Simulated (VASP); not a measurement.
# LiPb (Pm-3m) in VASP: notebook, part 2 of 2

VASP 6.6.1.

### Step 6. Single point, PBEsol

This run uses another cell than the first one, of 24.47 Å³/atom, 1.217 times its volume.

Input file INCAR:

```
  PREC = Accurate
  ENCUT = 520
  EDIFF = 1E-6
  ISMEAR = -1
  SIGMA = 0.05
  LREAL = False
  LASPH = True
  NELM = 80
  ALGO = Normal
  ISIF = 2
  LWAVE = False
  LCHARG = True
  GGA = PS
  LELF = True
  LVHAR = True
  NBANDS = 16
```

Input file KPOINTS:

```
regular mesh
0
Gamma
  7 7 7
```

Input file POSCAR:

```
LiPb
1.0
    3.6575928453      0.0000000000      0.0000000000
    0.0000000000      3.6575928453      0.0000000000
    0.0000000000      0.0000000000      3.6575928453
Li Pb
1 1
Direct
    0.5000000000      0.5000000000      0.5000000000
    0.0000000000      0.0000000000      0.0000000000
```

Potentials or basis: VASP PAW PBE potentials, release 64 (Li_sv, Pb_d).

On the command line:

```sh
$ cat potpaw_PBE.64/Li_sv/POTCAR potpaw_PBE.64/Pb_d/POTCAR > POTCAR
$ mpirun -np 1 vasp_std > vasp.out
```

OUTCAR:

```text
PREC = Accurate
   ENCUT = 520
   EDIFF = 1E-6
   ISMEAR = -1
   LREAL = False
   LASPH = True
   NELM = 80
   ISIF = 2
   GGA = PS

 ion  position               nearest neighbor table
   1  0.500  0.500  0.500-   2 3.17   2 3.17   2 3.17   2 3.17   2 3.17   2 3.17   2 3.17   2 3.17

   2  0.000  0.000  0.000-   1 3.17   1 3.17   1 3.17   1 3.17   1 3.17   1 3.17   1 3.17   1 3.17

  LATTYP: Found a simple cubic cell.
 ALAT       =     3.6575928453

  Lattice vectors:

 A1 = (   3.6575928453,   0.0000000000,   0.0000000000)
 A2 = (   0.0000000000,   3.6575928453,   0.0000000000)
 A3 = (   0.0000000000,   0.0000000000,   3.6575928453)

Analysis of symmetry for initial positions (statically):
=====================================================================
 Subroutine PRICEL returns:
 Original cell was already a primitive cell.

 Routine SETGRP: Setting up the symmetry group for a
 simple cubic supercell.

 Subroutine GETGRP returns: Found 48 space group operations
 (whereof 48 operations were pure point group operations)
 out of a pool of 48 trial point group operations.

The static configuration has the point symmetry O_h .

Analysis of symmetry for dynamics (positions and initial velocities):
=====================================================================
 Subroutine PRICEL returns:
 Original cell was already a primitive cell.

 Routine SETGRP: Setting up the symmetry group for a
 simple cubic supercell.

 Subroutine GETGRP returns: Found 48 space group operations
 (whereof 48 operations were pure point group operations)
 out of a pool of 48 trial point group operations.

The dynamic configuration has the point symmetry O_h .

 Subroutine INISYM returns: Found 48 space group operations
 (whereof 48 operations are pure point group operations),
 and found     1 'primitive' translations

----------------------------------------------------------------------------------------

[... 106 lines left out ...]
     AMIX     =   0.40;   BMIX     =  1.00
     AMIX_MAG =   1.60;   BMIX_MAG =  1.00
  volume/ion in A,a.u.               =      24.47       165.10
  Fermi-wavevector in a.u.,A,eV,Ry     =   1.150878  2.174843 18.021176  1.324519
  Thomas-Fermi vector in A             =   2.287539
   LORBIT       =      0    0 simple, 1 ext, 2 COOP (PROOUT), +10 PAW based schemes
   GGA     = PS    functional components
   LHFCALC =     F    Hartree Fock is set to
   AEXX    =    0.0000 exact exchange contribution
   IVDW    =     0    specifies the selected vdW correction
   LEPSILON=     F    determine dielectric tensor
   LRPA    =     F    only Hartree local field effects (RPA)
 non-spin polarized calculation
  energy-cutoff  :      520.00
  volume of cell :       48.93
 maximum number of plane-waves:      1357
 NGX is ok and might be reduce to    28
   NGX = 13   NGY = 13   NGZ = 13

 number of electron      16.9999984 magnetization

 Free energy of the ion-electron system (eV)
  ---------------------------------------------------
  ext. energy  EPLUGINS =         0.00000000
  ---------------------------------------------------
  free energy    TOTEN  =        -6.52397430 eV

  energy without entropy =       -6.52009686  energy(sigma->0) =       -6.52203558

 E-fermi :   4.3336     XC(G=0):  -9.1547

 val. band max:        4.2306922663   @ k =   0.2857   0.2857   0.2857
 cond. band min:       4.4922734473   @ k =   0.4286   0.2857   0.2857
 fundamental gap:      0.2615811811
 Fermi energy:         4.3336464047

 k-point     1 :       0.0000    0.0000    0.0000
  band No.  band energies     occupation
      1     -41.5157      2.00000
      2     -12.1592      2.00000
      3     -12.1592      2.00000
      4     -11.9827      2.00000
      5     -11.9827      2.00000
      6     -11.9827      2.00000
[... 357 lines left out ...]
      3     -12.0972      2.00000
      4     -12.0972      2.00000
      5     -11.8969      2.00000
      6     -11.8969      2.00000
[... 8 lines left out ...]
     15      23.1587      0.00000
     16      23.1589      0.00000

------------------------ aborting loop because EDIFF is reached ----------------------------------------

  FORCE on cell =-STRESS in cart. coord.  units (eV):
  Direction    XX          YY          ZZ          XY          YZ          ZX
  --------------------------------------------------------------------------------------
  -------------------------------------------------------------------------------------
  Total       -1.0950109     -1.0950109     -1.0950109     -0.0000000     -0.0000000      0.0000000
  in kB      -35.8544416    -35.8544416    -35.8544416     -0.0000000     -0.0000000      0.0000000
  external PRESSURE =     -35.8544416 kB  Pullay stress =       0.0000000 kB

 VOLUME and BASIS-vectors are now :
 -----------------------------------------------------------------------------
  energy-cutoff  :      520.00
  volume of cell :       48.93
      direct lattice vectors                 reciprocal lattice vectors
     3.657592845  0.000000000  0.000000000     0.273403859  0.000000000  0.000000000
     0.000000000  3.657592845  0.000000000     0.000000000  0.273403859  0.000000000
     0.000000000  0.000000000  3.657592845     0.000000000  0.000000000  0.273403859

 POSITION                                       TOTAL-FORCE (eV/Angst)
 -----------------------------------------------------------------------------------
      1.82880      1.82880      1.82880         0.000000      0.000000      0.000000
      0.00000      0.00000      0.00000         0.000000      0.000000      0.000000
 -----------------------------------------------------------------------------------
    total drift:                               -0.000000      0.000000      0.000000

  FREE ENERGIE OF THE ION-ELECTRON SYSTEM (eV)
  ---------------------------------------------------
  free  energy   TOTEN  =        -6.5239743047 eV

  energy  without entropy=       -6.5200968579  energy(sigma->0) =       -6.52203558
```

stdout:

```text
POSCAR found type information on POSCAR LiPb
 POSCAR found :  2 types and       2 ions
 scaLAPACK will be used
 -----------------------------------------------------------------------------
|                                                                             |
|                                                                             |
|     You enforced a specific xc type in the INCAR file but a different       |
|     I HOPE YOU KNOW WHAT YOU ARE DOING!                                     |
|                                                                             |
 -----------------------------------------------------------------------------

 LDA part: xc-table for (Slater+PW92), standard interpolation
 POSCAR, INCAR and KPOINTS ok, starting setup
 FFT: planning ... GRIDC
 FFT: planning ... GRID_SOFT
 FFT: planning ... GRID
 WAVECAR not read
 entering main loop
```

Run time: 7.9 s. Hardware: 1 thread of Intel Xeon Platinum 8488C (Sapphire Rapids), shared host; peak memory 0.16 GiB.

What came out:

```
Free energy            : -6.5240 eV
Band gap on the k mesh : none (metal or under the smearing width)
```

Caveat: the cutoff is under 1.25 times the usual one of these potentials, so pressure, stress and relaxed cells hold a basis-set (Pulay) error; the PAW data sets were made with another functional, which shifts forces and pressure a little. Spin-orbit coupling is left out, which matters for the levels of Pb.

### Step 7. The runs side by side

```tsv
cell	gap on the mesh (eV)
Pm-3m, 20.1 Å³/atom	none
Pm-3m, 20.97 Å³/atom	none
Pm-3m, 21.84 Å³/atom	none
Pm-3m, 22.72 Å³/atom	none
Pm-3m, 24.47 Å³/atom	none
```

Alike in all rows: task single point; level PBEsol; potentials or basis VASP PAW PBE potentials, release 64 (Li_sv, Pb_d); no spin polarisation; k mesh 7 × 7 × 7; cutoff (eV) 520; smearing fermi-dirac 0.05 eV.

Every run on the cell as given and a fine mesh finds a metal.

Caveats: the cutoff is under 1.25 times the usual one of these potentials, so pressure, stress and relaxed cells hold a basis-set (Pulay) error; the PAW data sets were made with another functional, which shifts forces and pressure a little.

Absolute energies hang on the potentials; compare differences alone.
